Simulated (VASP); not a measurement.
# BiO (R3m) in VASP: notebook

Runs on BiO. Level: PBE. Tasks: equation of state.

Program: VASP 6.6.1. These are calculated values, not measurements. Logs are shortened: lines on timing, memory, paths and dates and some standing lists are left out, and cuts for length are marked.

### 1 Starting point

Symmetry: R3m, No. 160, trigonal system. The conventional cell has a = 4.007 Å, b = 4.007 Å, c = 9.381 Å, α = 90.00°, β = 90.00°, γ = 120.00°. Around Bi (site symmetry 3m) lie 4 O at 2.41 to 2.44 Å. O (site symmetry 3m) is surrounded by 4 Bi at 2.41 to 2.44 Å.

The cell comes from a database or a generator and needn't be the stable form of this composition.

### 2 Equation of state, PBE, 20.87 Å³/atom (a relaxed cell with its volume scaled by 0.96)

The input, INCAR:

```
SYSTEM = BiO
ALGO = Normal
EDIFF = 1E-6
ENCUT = 520
GGA = PE
ISIF = 2
ISMEAR = -1
LASPH = .TRUE.
LCHARG = .FALSE.
LREAL = .FALSE.
LWAVE = .FALSE.
NELM = 60
PREC = Accurate
SIGMA = 0.05
```

The input, KPOINTS:

```
k-points
0
G
  8 8 8
  0 0 0
```

The input, POSCAR:

```
BiO                                     
1.0
    1.9762813589      1.1410065746      3.0848273305
   -1.9762813589      1.1410065746      3.0848273305
    0.0000000000     -2.2820131491      3.0848273305
  Bi              O             
     1     1
Direct
     0.0073261068598344    0.0073261068598344    0.0073261068598344
     0.2676738931401642    0.2676738931401642    0.2676738931401642
```

Potentials or basis: VASP PAW PBE potentials, release 64 (Bi_d, O).

Launch:

```bash
cat potpaw_PBE.64/Bi_d/POTCAR potpaw_PBE.64/O/POTCAR > POTCAR
mpirun -np 1 vasp_std > vasp.out
```

OUTCAR:

```text
SYSTEM = BiO
   EDIFF = 1E-6
   ENCUT = 520
   GGA = PE
   ISIF = 2
   ISMEAR = -1
   LASPH = .TRUE.
   LREAL = .FALSE.
   NELM = 60
   PREC = Accurate

 ion  position               nearest neighbor table
   1  0.007  0.007  0.007-   2 2.38   2 2.38   2 2.38   2 2.41
   2  0.268  0.268  0.268-   1 2.38   1 2.38   1 2.38   1 2.41

  LATTYP: Found a trigonal (rhomboedric) cell.
 ALAT       =     3.8371530686
 COS(alpha) =     0.4694707954

  Lattice vectors:

 A1 = (   1.9762813589,   1.1410065746,   3.0848273305)
 A2 = (  -1.9762813589,   1.1410065746,   3.0848273305)
 A3 = (   0.0000000000,  -2.2820131491,   3.0848273305)

Analysis of symmetry for initial positions (statically):
=====================================================================
 Subroutine PRICEL returns:
 Original cell was already a primitive cell.

 Routine SETGRP: Setting up the symmetry group for a
 trigonal (rhombohedral) supercell.

 Subroutine GETGRP returns: Found  6 space group operations
 (whereof  6 operations were pure point group operations)
 out of a pool of 12 trial point group operations.

The static configuration has the point symmetry C_3v.

Analysis of symmetry for dynamics (positions and initial velocities):
=====================================================================
 Subroutine PRICEL returns:
 Original cell was already a primitive cell.

 Routine SETGRP: Setting up the symmetry group for a
 trigonal (rhombohedral) supercell.

 Subroutine GETGRP returns: Found  6 space group operations
 (whereof  6 operations were pure point group operations)
 out of a pool of 12 trial point group operations.

The dynamic configuration has the point symmetry C_3v.

 Subroutine INISYM returns: Found  6 space group operations
 (whereof  6 operations are pure point group operations),
 and found     1 'primitive' translations

----------------------------------------------------------------------------------------

                                     Primitive cell

  volume of cell :      41.7368

  direct lattice vectors                    reciprocal lattice vectors
     1.976281359  1.141006575  3.084827331     0.253000413  0.146069857  0.108055751
    -1.976281359  1.141006575  3.084827331    -0.253000413  0.146069857  0.108055751
     0.000000000 -2.282013149  3.084827331     0.000000000 -0.292139713  0.108055751

  length of vectors
     3.837153069  3.837153069  3.837153069     0.311482997  0.311482997  0.311482997

  position of ions in fractional coordinates (direct lattice)
     0.007326107  0.007326107  0.007326107
     0.267673893  0.267673893  0.267673893

  ion indices of the primitive-cell ions
   primitive index   ion index
                 1           1
                 2           2

----------------------------------------------------------------------------------------

 KPOINTS: k-points

Automatic generation of k-mesh.
 Grid dimensions read from file:
 generate k-points for:    8    8    8

 Generating k-lattice:

  Cartesian coordinates                     Fractional coordinates (reciprocal lattice)
     0.031625052  0.018258732  0.013506969     0.125000000  0.000000000  0.000000000
    -0.031625052  0.018258732  0.013506969     0.000000000  0.125000000  0.000000000
     0.000000000 -0.036517464  0.013506969    -0.000000000 -0.000000000  0.125000000

  Length of vectors
     0.038935375  0.038935375  0.038935375

  Shift w.r.t. Gamma in fractional coordinates (k-lattice)
     0.000000000  0.000000000  0.000000000

 Subroutine IBZKPT returns following result:
 ===========================================

 Found     65 irreducible k-points:

 Following reciprocal coordinates:
            Coordinates               Weight
  0.000000  0.000000  0.000000      1.000000
  0.125000 -0.000000  0.000000      6.000000
  0.250000 -0.000000  0.000000      6.000000
  0.375000 -0.000000 -0.000000      6.000000
  0.500000 -0.000000  0.000000      3.000000
  0.125000  0.125000  0.000000      6.000000
[... 16 lines left out ...]
  0.250000  0.125000  0.125000      6.000000
  0.375000  0.125000  0.125000      6.000000
 [... further k-points ...]
   k-points           NKPTS =     65   k-points in BZ     NKDIM =     65   number of bands    NBANDS=     14
   number of dos      NEDOS =    301   number of ions     NIONS =      2
   total plane-waves  NPLWV =  27000
   dimension x,y,z NGX =    30 NGY =   30 NGZ =   30
   dimension x,y,z NGXF=    60 NGYF=   60 NGZF=   60
   ions per type =               1   1
   NGX,Y,Z   is equivalent  to a cutoff of  13.00, 13.00, 13.00 a.u.
   NGXF,Y,Z  is equivalent  to a cutoff of  26.00, 26.00, 26.00 a.u.
 SYSTEM =  BiO
   PREC   = accura    normal or accurate (medium, high low for compatibility)
   ISTART =      0    job   : 0-new  1-cont  2-samecut
   ICHARG =      2    charge: 1-file 2-atom 10-const
   ISPIN  =      1    spin polarized calculation?
   LNONCOLLINEAR =      F non collinear calculations
   LSORBIT =      F    spin-orbit coupling
   LASPH  =      T    aspherical Exc in radial PAW
   ENCUT  =  520.0 eV  38.22 Ry    6.18 a.u.   7.13  7.13  7.13*2*pi/ulx,y,z
   NELM   =     60;   NELMIN=  2; NELMDL= -5     # of ELM steps
   EDIFF  = 0.1E-05   stopping-criterion for ELM
   LREAL  =      F    real-space projection
   EDIFFG = 0.1E-04   stopping-criterion for IOM
   NSW    =      0    number of steps for IOM
   IBRION =     -1    ionic relax: 0-MD 1-quasi-New 2-CG
   NFREE  =      0    steps in history (QN), initial steepest desc. (CG)
   ISIF   =      2    stress and relaxation
   ISYM   =      2    0-nonsym 1-usesym 2-fastsym
   POTIM  = 0.5000    time-step for ionic-motion
   TEBEG  =    0.0;   TEEND  =   0.0 temperature during run
   PSTRESS=    0.0 pullay stress
   NELECT =      21.0000    total number of electrons
   NUPDOWN=      -1.0000    fix difference up-down
   EMIN   =  10.00;   EMAX   =-10.00  energy-range for DOS
   EFERMI =   0.00;   METHOD = LEGACY
   ISMEAR =    -1;   SIGMA  =   0.05  broadening in eV -4-tet -1-fermi 0-gaus
   EFERMI_NEDOS =   21; number of points for ismear=-14 and -15
   IALGO  =     38    algorithm
   IMIX   =      4    mixing-type and parameters
     AMIX     =   0.40;   BMIX     =  1.00
     AMIX_MAG =   1.60;   BMIX_MAG =  1.00
  volume/ion in A,a.u.               =      20.87       140.83
  Fermi-wavevector in a.u.,A,eV,Ry     =   1.302092  2.460597 23.067901  1.695443
  Thomas-Fermi vector in A             =   2.433183
   LORBIT       =      0    0 simple, 1 ext, 2 COOP (PROOUT), +10 PAW based schemes
   GGA     = PE    functional components
   LHFCALC =     F    Hartree Fock is set to
   AEXX    =    0.0000 exact exchange contribution
   IVDW    =     0    specifies the selected vdW correction
   LEPSILON=     F    determine dielectric tensor
   LRPA    =     F    only Hartree local field effects (RPA)
 non-spin polarized calculation
  energy-cutoff  :      520.00
  volume of cell :       41.74
 maximum number of plane-waves:      1142
 NGX is ok and might be reduce to    30
   NGX = 15   NGY = 15   NGZ = 15

 number of electron      20.9999994 magnetization

 Free energy of the ion-electron system (eV)
  ---------------------------------------------------
  ext. energy  EPLUGINS =         0.00000000
  ---------------------------------------------------
  free energy    TOTEN  =        -9.88118796 eV

  energy without entropy =       -9.86998634  energy(sigma->0) =       -9.87558715

 E-fermi :   7.1272     XC(G=0):  -9.9426

 val. band max:        7.0741090176   @ k =   0.5000   0.3750   0.2500
 cond. band min:       7.1588887069   @ k =  -0.2500   0.5000   0.2500
 fundamental gap:      0.0847796893
 Fermi energy:         7.1272328715

 k-point     1 :       0.0000    0.0000    0.0000
  band No.  band energies     occupation
      1     -16.7950      2.00000
      2     -16.7950      2.00000
      3     -16.7749      2.00000
      4     -16.7485      2.00000
      5     -16.7485      2.00000
      6     -12.8252      2.00000
      7      -3.2170      2.00000
      8       2.5870      2.00000
      9       2.5870      2.00000
     10       2.8427      2.00000
     11       9.3024      0.00000
     12       9.3024      0.00000
     13       9.6413      0.00000
     14      12.6268      0.00000

 k-point     2 :       0.1250   -0.0000    0.0000
  band No.  band energies     occupation
      1     -16.8060      2.00000
      2     -16.7905      2.00000
      3     -16.7713      2.00000
      4     -16.7484      2.00000
      5     -16.7473      2.00000
      6     -12.7254      2.00000
      7      -3.3887      2.00000
      8       2.4989      2.00000
      9       2.6170      2.00000
     10       2.7644      2.00000
     11       8.4450      0.00000
     12       9.4456      0.00000
     13       9.6607      0.00000
     14      13.7681      0.00000

 k-point     3 :       0.2500   -0.0000    0.0000
  band No.  band energies     occupation
      1     -16.8347      2.00000
      2     -16.7836      2.00000
      3     -16.7680      2.00000
      4     -16.7443      2.00000
      5     -16.7367      2.00000
      6     -12.4690      2.00000
      7      -3.8217      2.00000
      8       2.2998      2.00000
      9       2.5514      2.00000
     10       2.6250      2.00000
     11       7.5377      0.00054
     12       9.7241      0.00000
     13       9.7451      0.00000
     14      14.2256      0.00000
[... 324 lines left out ...]
 k-point    23 :       0.2500    0.1250    0.1250
  band No.  band energies     occupation
      1     -16.8195      2.00000
      2     -16.7830      2.00000
      3     -16.7724      2.00000
      4     -16.7522      2.00000
      5     -16.7402      2.00000
      6     -12.5627      2.00000
      7      -3.5509      2.00000
      8       2.1629      2.00000
      9       2.4593      2.00000
     10       2.9302      2.00000
     11       7.7347      0.00001
     12       9.4393      0.00000
     13       9.5708      0.00000
     14      14.8788      0.00000

 k-point    24 :       0.3750    0.1250    0.1250
  band No.  band energies     occupation
      1     -16.8506      2.00000
      2     -16.7748      2.00000
      3     -16.7690      2.00000
      4     -16.7494      2.00000
      5     -16.7265      2.00000
      6     -12.2941      2.00000
      7      -3.9794      2.00000
      8       1.7218      2.00000
      9       2.2614      2.00000
     10       3.1547      2.00000
     11       7.2386      0.19475
     12       9.2342      0.00000
     13       9.8713      0.00000
     14      14.9854      0.00000

 [... further k-points ...]

------------------------ aborting loop because EDIFF is reached ----------------------------------------

  FORCE on cell =-STRESS in cart. coord.  units (eV):
  Direction    XX          YY          ZZ          XY          YZ          ZX
  --------------------------------------------------------------------------------------
  -------------------------------------------------------------------------------------
  Total        0.9533892      0.9533892      0.8561982      0.0000000      0.0000000      0.0000000
  in kB       36.5983716     36.5983716     32.8674384      0.0000000      0.0000000      0.0000000
  external PRESSURE =      35.3547272 kB  Pullay stress =       0.0000000 kB

 VOLUME and BASIS-vectors are now :
 -----------------------------------------------------------------------------
  energy-cutoff  :      520.00
  volume of cell :       41.74
      direct lattice vectors                 reciprocal lattice vectors
     1.976281359  1.141006575  3.084827331     0.253000413  0.146069857  0.108055751
    -1.976281359  1.141006575  3.084827331    -0.253000413  0.146069857  0.108055751
     0.000000000 -2.282013149  3.084827331     0.000000000 -0.292139713  0.108055751

 POSITION                                       TOTAL-FORCE (eV/Angst)
 -----------------------------------------------------------------------------------
      0.00000      0.00000      0.06780         0.000000     -0.000000     -0.004355
      0.00000      0.00000      2.47718         0.000000      0.000000      0.004355
 -----------------------------------------------------------------------------------
    total drift:                               -0.000000     -0.000000     -0.000390

  FREE ENERGIE OF THE ION-ELECTRON SYSTEM (eV)
  ---------------------------------------------------
  free  energy   TOTEN  =        -9.8811879595 eV

  energy  without entropy=       -9.8699863360  energy(sigma->0) =       -9.87558715
```

Wall time 39 s (1 thread of Intel Xeon Platinum 8375C at 2.90GHz (Ice Lake), shared host); peak memory 0.19 GiB.

What came out:

* Free energy: -9.8812 eV
* Pressure: 3.5 GPa
* Largest force: 0.004 eV/Å
* Band gap on the k mesh: none (metal or under the smearing width)

Caveat: spin-orbit coupling is left out, which moves the levels of the heavy elements; an odd number of electrons without spin polarisation forces a metal; a magnetic or distorted state may lie lower.

### 3 Equation of state, PBE, 21.30 Å³/atom (a relaxed cell with its volume scaled by 0.98)

INCAR is that of step 2.

KPOINTS is that of step 2.

The input, POSCAR:

```
BiO                                     
1.0
    1.9899113162      1.1488758341      3.1061026740
   -1.9899113162      1.1488758341      3.1061026740
    0.0000000000     -2.2977516682      3.1061026740
  Bi              O             
     1     1
Direct
     0.0073261068598344    0.0073261068598344    0.0073261068598344
     0.2676738931401642    0.2676738931401642    0.2676738931401642
```

Potentials or basis: VASP PAW PBE potentials, release 64 (Bi_d, O).

Launch:

```bash
cat potpaw_PBE.64/Bi_d/POTCAR potpaw_PBE.64/O/POTCAR > POTCAR
mpirun -np 1 vasp_std > vasp.out
```

Wall time 35 s (1 thread of Intel Xeon Platinum 8375C at 2.90GHz (Ice Lake), shared host); peak memory 0.19 GiB.

It converged, with:

- Free energy: -9.8961 eV
- Pressure: 1.7 GPa
- Largest force: 0.006 eV/Å
- Band gap on the k mesh: none (metal or under the smearing width)

Caveat: spin-orbit coupling is left out, which moves the levels of the heavy elements; an odd number of electrons without spin polarisation forces a metal; a magnetic or distorted state may lie lower.

### 4 Equation of state, PBE, 21.74 Å³/atom

INCAR is that of step 3.

KPOINTS is that of step 3.

The input, POSCAR:

```
BiO                                     
1.0
    2.0033570708      1.1566387441      3.1270904909
   -2.0033570708      1.1566387441      3.1270904909
    0.0000000000     -2.3132774882      3.1270904909
  Bi              O             
     1     1
Direct
     0.0073261068598344    0.0073261068598344    0.0073261068598344
     0.2676738931401642    0.2676738931401642    0.2676738931401642
```

Launch:

```bash
cat potpaw_PBE.64/Bi_d/POTCAR potpaw_PBE.64/O/POTCAR > POTCAR
mpirun -np 1 vasp_std > vasp.out
```

Run time: 45 s. Hardware: 1 thread of Intel Xeon Platinum 8375C at 2.90GHz (Ice Lake), shared host; peak memory 0.19 GiB.

Results (log left out):

```
Free energy            : -9.9013 eV
Pressure               : 0.0 GPa
Largest force          : 0.015 eV/Å
Band gap on the k mesh : none (metal or under the smearing width)
```

Caveat: spin-orbit coupling is left out, which moves the levels of the heavy elements; an odd number of electrons without spin polarisation forces a metal; a magnetic or distorted state may lie lower.

### 5 Equation of state, PBE, 22.17 Å³/atom (a relaxed cell with its volume scaled by 1.02)

INCAR is that of step 4.

KPOINTS is that of step 4.

The input, POSCAR:

```
BiO                                     
1.0
    2.0166247228      1.1642988266      3.1478003030
   -2.0166247228      1.1642988266      3.1478003030
    0.0000000000     -2.3285976532      3.1478003030
  Bi              O             
     1     1
Direct
     0.0073261068598344    0.0073261068598344    0.0073261068598344
     0.2676738931401642    0.2676738931401642    0.2676738931401642
```

Launch:

```bash
cat potpaw_PBE.64/Bi_d/POTCAR potpaw_PBE.64/O/POTCAR > POTCAR
mpirun -np 1 vasp_std > vasp.out
```

Run time: 42 s. Hardware: 1 thread of Intel Xeon Platinum 8375C at 2.90GHz (Ice Lake), shared host; peak memory 0.19 GiB.

Results (log left out):

```
Free energy            : -9.8980 eV
Pressure               : -1.5 GPa
Largest force          : 0.024 eV/Å
Band gap on the k mesh : none (metal or under the smearing width)
```

Caveat: spin-orbit coupling is left out, which moves the levels of the heavy elements; an odd number of electrons without spin polarisation forces a metal; a magnetic or distorted state may lie lower.

### 6 Equation of state, PBE, 22.61 Å³/atom (a relaxed cell with its volume scaled by 1.04)

INCAR is that of step 5.

KPOINTS is that of step 5.

The input, POSCAR:

```
BiO                                     
1.0
    2.0297200555      1.1718594204      3.1682411375
   -2.0297200555      1.1718594204      3.1682411375
    0.0000000000     -2.3437188409      3.1682411375
  Bi              O             
     1     1
Direct
     0.0073261068598344    0.0073261068598344    0.0073261068598344
     0.2676738931401642    0.2676738931401642    0.2676738931401642
```

Potentials or basis: VASP PAW PBE potentials, release 64 (Bi_d, O).

Launch:

```bash
cat potpaw_PBE.64/Bi_d/POTCAR potpaw_PBE.64/O/POTCAR > POTCAR
mpirun -np 1 vasp_std > vasp.out
```

Wall time 36 s (1 thread of Intel Xeon Platinum 8375C at 2.90GHz (Ice Lake), shared host); peak memory 0.19 GiB.

Results (log left out):

```yaml
Free_energy: -9.8871 eV
Pressure: -2.8 GPa
Largest_force: 0.031 eV/Å
Band_gap_on_the_k_mesh: none (metal or under the smearing width)
```

Caveat: spin-orbit coupling is left out, which moves the levels of the heavy elements; an odd number of electrons without spin polarisation forces a metal; a magnetic or distorted state may lie lower.

### 7 Equation of state, PBE

Potentials or basis: VASP PAW PBE potentials, release 64 (Bi_d, O).

This step only gathers the single runs of the series.

Results:

* Equilibrium volume: 21.78 Å³/atom
* Bulk modulus at fixed shape and positions: 78 GPa
* Pressure derivative of the bulk modulus: 4.7 (rough: it moves with the points fitted)

Energy against volume, from the lowest point:
```csv
volume (Å³/atom),energy (meV/atom)
20.868,10.07
21.303,2.63
21.738,0.00
22.173,1.64
22.607,7.11
```

Caveat: the cell was scaled at fixed shape and fractional positions, which overstates the stiffness of a crystal with free parameters, most of all of layers and chains; spin-orbit coupling is left out, which moves the levels of the heavy elements.
